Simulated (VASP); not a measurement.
# Fluorides: formation energies at one level

How stable are these compounds against their elements: MgF2, CaF2, YF3, CuF2 and InF3?

Calculated with VASP 6.6.1; LDA; plane waves and PAW (Ca_sv, F), in the first sound run; inputs show where later runs differ.

**1. Set-up**

The structure is cubic, space group Fm-3m (No. 225). The conventional cell has a = 5.463 Å, b = 5.463 Å, c = 5.463 Å, α = 90.00°, β = 90.00°, γ = 90.00°. Ca has 8 F at 2.37 Å nearest. F has 4 Ca at 2.37 Å nearest. Farther neighbours and most contacts between anions are not listed.

Coordinates:

```cif
data_structure
_symmetry_space_group_name_H-M 'Fm-3m'
_symmetry_Int_Tables_number 225
_cell_length_a 5.4625
_cell_length_b 5.4625
_cell_length_c 5.4625
_cell_angle_alpha 90.000
_cell_angle_beta 90.000
_cell_angle_gamma 90.000
_cell_volume 163.00
loop_
_atom_site_label
_atom_site_type_symbol
_atom_site_symmetry_multiplicity
_atom_site_Wyckoff_symbol
_atom_site_fract_x
_atom_site_fract_y
_atom_site_fract_z
_atom_site_occupancy
Ca1 Ca 4 a 0.00000 0.00000 0.00000 1
F1 F 8 c 0.25000 0.75000 0.75000 1
```

**2. Relax the crystal, LDA**

One member in full, CaF2: cell and atoms relax.

This step took 2 runs in a row; the last is shown.

Level: LDA; plane waves and PAW (Ca_sv, F).

File INCAR:

```
SYSTEM = CaF2
PREC = Accurate
ENCUT = 520
EDIFF = 1E-07
NELM = 120
ISMEAR = 1
SIGMA = 0.1
LREAL = .FALSE.
ALGO = Normal
GGA = CA
NBANDS = 18
LASPH = .TRUE.
LORBIT = 11
LWAVE = .FALSE.
LCHARG = .FALSE.
KPAR = 2
IBRION = 2
NSW = 40
ISIF = 3
EDIFFG = -0.01
POTIM = 0.4
```

File POSCAR:

```
CaF2
1.0
    0.0000000000      2.6687659949      2.6687659949
    2.6687659949      0.0000000000      2.6687659949
    2.6687659949      2.6687659949      0.0000000000
Ca F
1 2
Direct
    0.0000000000      0.0000000000      0.0000000000
    0.2500000000      0.2500000000      0.2500000000
    0.7500000000      0.7500000000      0.7500000000
```

File KPOINTS:

```
Automatic mesh
0
Gamma
10 10 10
0 0 0
```

Potentials, in the order of the species: Ca_sv and F (LDA family, release 64).

The run is started by

```bash
mpirun -np 2 vasp_std
```

The log of the run:

```text
[banner, memory and clock lines left out]
running    2 mpi-ranks, on    1 nodes
[...]
LDA part: xc-table for (Slater(with rela. corr.)+CA(PZ))
 , standard interpolation
 POSCAR, INCAR and KPOINTS ok, starting setup
[...]
entering main loop
       N       E                     dE             d eps       ncg     rms          rms(c)
DAV:   1     0.215130662366E+03    0.21513E+03   -0.13718E+04  1692   0.137E+03
DAV:   2    -0.982718989483E+01   -0.22496E+03   -0.21893E+03  2064   0.364E+02
DAV:   3    -0.199389221283E+02   -0.10112E+02   -0.10083E+02  1810   0.832E+01
DAV:   4    -0.202842305813E+02   -0.34531E+00   -0.34501E+00  2790   0.121E+01
[...]
DAV:  12    -0.190068891594E+02    0.70281E-06   -0.80355E-06  2676   0.268E-02    0.331E-03
DAV:  13    -0.190068892724E+02   -0.11304E-06   -0.12832E-06  1886   0.111E-02    0.229E-03
DAV:  14    -0.190068891884E+02    0.83961E-07   -0.44494E-07  1766   0.488E-03
   1 F= -.19006889E+02 E0= -.19007237E+02  d E =-.190069E+02
[...]
reached required accuracy - stopping structural energy minimisation
```

It took 7.2 s on 2 MPI ranks of Intel Xeon 6975P-C (Granite Rapids), shared host; peak memory 0.28 GiB.

The logs omit lines about the potential files and the build; timing stands in the text.

From OUTCAR (step 2):

```text
  Total       -0.0127667     -0.0127667     -0.0127667      0.0000000     -0.0000000      0.0000000
  in kB       -0.5380554     -0.5380554     -0.5380554      0.0000000     -0.0000000      0.0000000
  external PRESSURE =      -0.5380554 kB  Pullay stress =       0.0000000 kB

 POSITION                                       TOTAL-FORCE (eV/Angst)
 -----------------------------------------------------------------------------------
      0.00000      0.00000      0.00000        -0.000000     -0.000000     -0.000000
      1.33438      1.33438      1.33438         0.000000      0.000000      0.000000
      4.00315      4.00315      4.00315        -0.000000     -0.000000     -0.000000
 -----------------------------------------------------------------------------------
    total drift:                                0.000000      0.000000      0.000000

  FREE ENERGIE OF THE ION-ELECTRON SYSTEM (eV)
  ---------------------------------------------------
  free  energy   TOTEN  =       -19.0068891884 eV

  energy  without entropy=      -19.0079326216  energy(sigma->0) =      -19.00723700

 reached required accuracy - stopping structural energy minimisation

[... 3 further parts left out ...]
[key lines of the parts left out:]
E-fermi :  -0.9514
```

Read from the output:

| Property | Result |
| --- | --- |
| energy(sigma→0) of the program | -19.0072 eV |
| stress, compression positive | xx, yy, zz -0.05, -0.05, -0.05 GPa |
| volume | 38.016 Å³ |
| ionic steps | 1 |

**3. Density of states, LDA**

Tetrahedra on a denser mesh give the density of states; the gap in the table is that of the relaxation mesh.

Level: LDA; plane waves and PAW (Ca_sv, F).

File INCAR:

```
SYSTEM = CaF2
PREC = Accurate
ENCUT = 520
EDIFF = 1E-06
NELM = 100
ISMEAR = -5
SIGMA = 0.1
LREAL = .FALSE.
ALGO = Normal
GGA = CA
NBANDS = 25
LASPH = .TRUE.
LORBIT = 11
LWAVE = .FALSE.
LCHARG = .FALSE.
KPAR = 2
NEDOS = 2001
```

POSCAR is that of step 2.

File KPOINTS:

```
Automatic mesh
0
Gamma
15 15 15
0 0 0
```

The run is started by

```bash
mpirun -np 2 vasp_std
```

The log of the run:

```text
[... set-up lines as in an earlier step ...]
 entering main loop
       N       E                     dE             d eps       ncg     rms          rms(c)
DAV:   1     0.196680473081E+03    0.19668E+03   -0.13026E+04  6000   0.990E+02
DAV:   2    -0.110566884180E+02   -0.20774E+03   -0.19956E+03  6850   0.290E+02
DAV:   3    -0.200888360829E+02   -0.90321E+01   -0.89731E+01  7258   0.616E+01
DAV:   4    -0.202848393227E+02   -0.19600E+00   -0.19586E+00  7370   0.798E+00
[...]
DAV:  11    -0.190072722686E+02    0.30071E-05   -0.38829E-05  7293   0.443E-02    0.916E-03
DAV:  12    -0.190072710705E+02    0.11982E-05   -0.48430E-06  7456   0.225E-02    0.242E-03
DAV:  13    -0.190072710814E+02   -0.10920E-07   -0.51824E-07  4179   0.652E-03
   1 F= -.19007271E+02 E0= -.19007271E+02  d E =0.000000E+00
```

The job ended after 20 s (2 MPI ranks; peak memory 0.4 GiB).

OUTCAR, selected parts (step 3):

```text
  Total       -0.0056582     -0.0056582     -0.0056582     -0.0000000     -0.0000000      0.0000000
  in kB       -0.2384656     -0.2384656     -0.2384656     -0.0000000     -0.0000000      0.0000000
  external PRESSURE =      -0.2384656 kB  Pullay stress =       0.0000000 kB

 POSITION                                       TOTAL-FORCE (eV/Angst)
 -----------------------------------------------------------------------------------
      0.00000      0.00000      0.00000        -0.000000     -0.000000     -0.000000
      1.33438      1.33438      1.33438        -0.000000     -0.000000     -0.000000
      4.00315      4.00315      4.00315         0.000000      0.000000      0.000000
 -----------------------------------------------------------------------------------
    total drift:                                0.000000      0.000000      0.000000

  FREE ENERGIE OF THE ION-ELECTRON SYSTEM (eV)
  ---------------------------------------------------
  free  energy   TOTEN  =       -19.0072710814 eV

  energy  without entropy=      -19.0072710814  energy(sigma->0) =      -19.00727108

[... 1 part as in an earlier step ...]

[... 2 further parts left out ...]
[key lines of the parts left out:]
E-fermi :  -0.9483
```

Read from the output:

| Item | Value |
| --- | --- |
| energy(sigma→0) of the program | -19.0073 eV |

The run ends at a pressure of -0.02 GPa.

**4. Reference Ca, LDA**

This step took 2 runs in a row; the last is shown.

Level: LDA; plane waves and PAW (Ca_sv).

System, named by how it was started: Ca. It takes space group Fm-3m (No. 225, cubic). Conventional cell: a = 5.336 Å, b = 5.336 Å, c = 5.336 Å, α = 90.00°, β = 90.00°, γ = 90.00°. Nearest to Ca lie 12 Ca at 3.77 Å.

File INCAR:

```
SYSTEM = Ca
PREC = Accurate
ENCUT = 520
EDIFF = 1E-07
NELM = 120
ISMEAR = 1
SIGMA = 0.15
LREAL = .FALSE.
ALGO = Normal
GGA = CA
NBANDS = 11
LASPH = .TRUE.
LORBIT = 11
LWAVE = .FALSE.
LCHARG = .FALSE.
KPAR = 2
IBRION = 2
NSW = 40
ISIF = 3
EDIFFG = -0.005
POTIM = 0.4
```

File POSCAR:

```
Ca
1.0
    0.0000000000      2.6681379422      2.6681379422
    2.6681379422      0.0000000000      2.6681379422
    2.6681379422      2.6681379422      0.0000000000
Ca
1
Direct
    0.0000000000      0.0000000000      0.0000000000
```

File KPOINTS:

```
Automatic mesh
0
Gamma
13 13 13
0 0 0
```

Potentials, in the order of the species: Ca_sv (LDA family, release 64).

The run is started by

```bash
mpirun -np 2 vasp_std
```

The log of the run:

```text
[banner, memory and clock lines left out]
running    2 mpi-ranks, on    1 nodes
[...]
LDA part: xc-table for (Slater(with rela. corr.)+CA(PZ))
 , standard interpolation
 POSCAR, INCAR and KPOINTS ok, starting setup
[...]
entering main loop
       N       E                     dE             d eps       ncg     rms          rms(c)
DAV:   1     0.652976222875E+02    0.65298E+02   -0.51030E+03  1848   0.838E+02
DAV:   2    -0.660715276452E+00   -0.65958E+02   -0.65268E+02  2022   0.211E+02
DAV:   3    -0.214592081562E+01   -0.14852E+01   -0.14681E+01  2623   0.304E+01
DAV:   4    -0.222560217005E+01   -0.79681E-01   -0.79402E-01  2418   0.544E+00
[...]
DAV:  10    -0.220507322104E+01   -0.41339E-06   -0.57380E-06  2883   0.148E-02    0.155E-03
DAV:  11    -0.220507308683E+01    0.13421E-06   -0.19512E-07  2595   0.358E-03    0.241E-03
DAV:  12    -0.220507308469E+01    0.21424E-08   -0.49751E-08  1233   0.292E-03
   1 F= -.22050731E+01 E0= -.22040579E+01  d E =-.220507E+01
[...]
reached required accuracy - stopping structural energy minimisation
```

Wall time 6.2 s (2 MPI ranks); peak memory 0.3 GiB; 11 s of CPU time.

From OUTCAR (step 4):

```text
  Total       -0.0005902     -0.0005902     -0.0005902      0.0000000      0.0000000      0.0000000
  in kB       -0.0248912     -0.0248912     -0.0248912      0.0000000      0.0000000      0.0000000
  external PRESSURE =      -0.0248912 kB  Pullay stress =       0.0000000 kB

 POSITION                                       TOTAL-FORCE (eV/Angst)
 -----------------------------------------------------------------------------------
      0.00000      0.00000      0.00000         0.000000      0.000000     -0.000000
 -----------------------------------------------------------------------------------
    total drift:                               -0.000000     -0.000000     -0.000000

  FREE ENERGIE OF THE ION-ELECTRON SYSTEM (eV)
  ---------------------------------------------------
  free  energy   TOTEN  =        -2.2050730847 eV

  energy  without entropy=       -2.2020274348  energy(sigma->0) =       -2.20405787

[... 1 part as in an earlier step ...]

[... 3 further parts left out ...]
[key lines of the parts left out:]
E-fermi :   2.2286
```

Read from the output:

```
energy(sigma→0) of the program : -2.2041 eV
stress, compression positive   : xx, yy, zz 0.00, 0.00, 0.00 GPa
volume                         : 37.989 Å³
ionic steps                    : 1
```

**5. Reference F2, LDA**

Level: LDA; plane waves and PAW (F).

System, named by how it was started: F2. The cell holds 2 atoms: 2 F. Its edges and angles: a = 11.000 Å, b = 11.500 Å, c = 14.000 Å, α = 90.0°, β = 90.0°, γ = 90.0°. Vacuum lies along a, b and c.

File INCAR:

```
SYSTEM = F
PREC = Accurate
ENCUT = 520
EDIFF = 1E-06
NELM = 120
ISMEAR = 0
SIGMA = 0.01
LREAL = .FALSE.
ALGO = Normal
GGA = CA
NBANDS = 13
LASPH = .TRUE.
LORBIT = 11
LWAVE = .FALSE.
LCHARG = .FALSE.
NCORE = 2
IBRION = 2
NSW = 20
ISIF = 2
EDIFFG = -0.03
POTIM = 0.4
MAXMIX = 40
ISYM = 0
```

File POSCAR:

```
F
1.0
   11.0000000000      0.0000000000      0.0000000000
    0.0000000000     11.5000000000      0.0000000000
    0.0000000000      0.0000000000     14.0000000000
F
2
Direct
    0.5000000000      0.5000000000      0.4496428600
    0.5000000000      0.5000000000      0.5503571400
```

File KPOINTS:

```
Automatic mesh
0
Gamma
1 1 1
0 0 0
```

PAW data sets: F (LDA family, release 64).

The run is started by

```bash
mpirun -np 2 vasp_gam
```

The log of the run:

```text
[banner, memory and clock lines left out]
running    2 mpi-ranks, on    1 nodes
[...]
LDA part: xc-table for (Slater(with rela. corr.)+CA(PZ))
 , standard interpolation
 POSCAR, INCAR and KPOINTS ok, starting setup
[...]
entering main loop
       N       E                     dE             d eps       ncg     rms          rms(c)
DAV:   1     0.190443298823E+03    0.19044E+03   -0.33002E+03    34   0.600E+02
DAV:   2     0.643427404083E+02   -0.12610E+03   -0.12414E+03    47   0.109E+02
DAV:   3     0.158452074690E+01   -0.62758E+02   -0.62618E+02    36   0.106E+02
DAV:   4    -0.500144559029E+01   -0.65860E+01   -0.65855E+01    26   0.434E+01
[...]
DAV:  18    -0.410129240545E+01   -0.12552E-05   -0.29647E-08    28   0.139E-03    0.332E-04
DAV:  19    -0.410129504030E+01   -0.26348E-05   -0.54758E-08    23   0.130E-03    0.128E-04
DAV:  20    -0.410129544254E+01   -0.40225E-06   -0.68628E-09    28   0.536E-04
   1 F= -.41012954E+01 E0= -.41012954E+01  d E =-.410130E+01
[...]
N       E                     dE             d eps       ncg     rms          rms(c)
DAV:   1    -0.409150534029E+01    0.97897E-02   -0.42116E+00    26   0.182E+01    0.681E-01
DAV:   2    -0.409294705591E+01   -0.14417E-02   -0.54621E-02    26   0.215E+00    0.483E-01
DAV:   3    -0.409332027746E+01   -0.37322E-03   -0.10645E-02    26   0.832E-01    0.731E-02
DAV:   4    -0.409392106908E+01   -0.60079E-03   -0.28726E-04    44   0.135E-01    0.102E-02
DAV:   5    -0.409398121432E+01   -0.60145E-04   -0.84554E-06    36   0.222E-02    0.127E-02
DAV:   6    -0.409400725405E+01   -0.26040E-04   -0.64292E-06    44   0.191E-02    0.232E-03
DAV:   7    -0.409400992174E+01   -0.26677E-05   -0.14388E-07    18   0.307E-03    0.124E-03
DAV:   8    -0.409401341356E+01   -0.34918E-05   -0.23241E-07    23   0.351E-03    0.241E-04
DAV:   9    -0.409401417232E+01   -0.75876E-06   -0.23058E-08    28   0.101E-03
   2 F= -.40940142E+01 E0= -.40940142E+01  d E =0.728127E-02
 trial-energy change:    0.007281  1 .order    0.008027   -0.014114    0.030169
 step:   0.3415(harm=  0.3187)  dis= 0.00564  next Energy=    -4.103735 (dE=-0.244E-02)
[...]
N       E                     dE             d eps       ncg     rms          rms(c)
DAV:   1    -0.410283518689E+01   -0.88218E-02   -0.18314E+00    26   0.120E+01    0.455E-01
DAV:   2    -0.410335125582E+01   -0.51607E-03   -0.26276E-02    26   0.152E+00    0.200E-02
DAV:   3    -0.410369252847E+01   -0.34127E-03   -0.10424E-04    34   0.908E-02    0.457E-03
DAV:   4    -0.410372653228E+01   -0.34004E-04   -0.69910E-07    26   0.655E-03    0.250E-03
DAV:   5    -0.410372897426E+01   -0.24420E-05   -0.34528E-07    26   0.521E-03    0.336E-04
DAV:   6    -0.410373101896E+01   -0.20447E-05   -0.33690E-08    18   0.154E-03    0.265E-04
DAV:   7    -0.410373150268E+01   -0.48372E-06   -0.42100E-09    28   0.585E-04
   3 F= -.41037315E+01 E0= -.41037315E+01  d E =-.243606E-02
[...]
reached required accuracy - stopping structural energy minimisation
```

The job ended after 26 s (2 MPI ranks; peak memory 1.2 GiB).

OUTCAR, selected parts (step 5):

```text
   k-points           NKPTS =      1   k-points in BZ     NKDIM =      1   number of bands    NBANDS=     13

   ENCUT  =  520.0 eV  38.22 Ry    6.18 a.u.  20.45 21.38 26.03*2*pi/ulx,y,z

   NELECT =      14.0000    total number of electrons

 E-fermi :  -9.4310

 k-point     1 :       0.0000    0.0000    0.0000
  band No.  band energies     occupation
    ...
      3     -15.7185      2.00000
      4     -13.0729      2.00000
      5     -13.0729      2.00000
      6      -9.5012      2.00000
      7      -9.5012      2.00000
      8      -5.9927      0.00000
      9      -0.1995      0.00000
     10       0.5813      0.00000
     11       0.6492      0.00000
     12       0.9917      0.00000
    ...

  Total       -0.1099546     -0.1080728     -0.0926364      0.0000001      0.0000002      0.0000002
  in kB       -0.0994730     -0.0977706     -0.0838057      0.0000001      0.0000002      0.0000002
  external PRESSURE =      -0.0936831 kB  Pullay stress =       0.0000000 kB

 POSITION                                       TOTAL-FORCE (eV/Angst)
 -----------------------------------------------------------------------------------
      5.50000      5.75000      6.30064         0.000001      0.000000     -0.000309
      5.50000      5.75000      7.69936        -0.000001     -0.000000      0.000309
 -----------------------------------------------------------------------------------
    total drift:                                0.000001      0.000000     -0.000014

  FREE ENERGIE OF THE ION-ELECTRON SYSTEM (eV)
  ---------------------------------------------------
  free  energy   TOTEN  =        -4.1037315027 eV

  energy  without entropy=       -4.1037315027  energy(sigma->0) =       -4.10373150

[... 1 part as in an earlier step ...]

[... 7 further parts left out ...]
```

CONTCAR:

```
F
   1.00000000000000
    11.0000000000000000    0.0000000000000000    0.0000000000000000
     0.0000000000000000   11.5000000000000000    0.0000000000000000
     0.0000000000000000    0.0000000000000000   14.0000000000000000
  F
     2
Direct
     0.5000000001002437    0.4999999999648470    0.4500453763008254
     0.4999999998997564    0.5000000000351530    0.5499546236991746
```

Read from the output:

| Property | Result |
| --- | --- |
| energy(sigma→0) of the program | -4.1037 eV |
| ionic steps | 3 |

By hand, from the ends of the relaxations: [-19.0072 − 1 × (-2.2041) − 2 × (-2.0519)] / 3 = -4.233 eV/atom.

**6. The table**

The other members went through these steps as far as the tables show, with one cutoff, and the other elements were relaxed alike; 25 runs are not shown, of which 2 ended short or failed. The session took 5.5 core hours (wall time by ranks) on a shared machine.

Begun without a formation energy, since its run or a reference did not finish: HfF4 (C2/c).

| compound | space group | atoms | volume (Å³/atom) | formation energy (eV/atom) | gap on the mesh (eV) |
| --- | --- | --- | --- | --- | --- |
| MgF2 | P4_2/mnm | 6 | 10.261 | -3.876 | 7.162 |
| CaF2 | Fm-3m | 3 | 12.672 | -4.233 | 7.315 |
| YF3 | Pnma | 16 | 11.335 | -4.460 | 8.049 |
| CuF2 | P2_1/c | 6 | 10.569 | -1.654 | 0.000 |
| InF3 | R-3c | 8 | 13.541 | -2.699 | 4.210 |

**7. What came out**

* MgF2 (P4_2/mnm): -3.88 eV/atom
* CaF2 (Fm-3m): -4.23 eV/atom
* YF3 (Pnma): -4.46 eV/atom
* CuF2 (P2_1/c): -1.65 eV/atom
* InF3 (R-3c): -2.70 eV/atom

**Reading.** YF3 has the lowest formation energy per atom (-4.46 eV) and CuF2 the highest (-1.65 eV). The binding of the gas molecule carries an error of the functional, which shifts each formation energy in step with its share of that element. Elements and compounds start from ASE's table, typed cells or database entries, forms which need not be the lowest. CuF2 ran without spin polarisation or a Hubbard term, though open d shells in such compounds tend to order magnetically and open a gap. Static energies: no zero-point or thermal terms. The meshes of the relaxations leave a few meV per atom open.

[Lines on the potential files, build, host, timing and source positions are cut from VASP's logs without a mark.]

[Logs are printed without paths, hosts, clocks, repeated set-up lines and the standing remarks that a program may print on its own settings, such as how far it seeks lower states.]

[Hosts, paths, dates, database ids (printed as entryN), source tags and the programs' standing remarks are cut or masked in the printed files.]

[In band tables of VASP the shares of atoms and orbitals are scaled to a sum of 1 inside the atoms' spheres.]
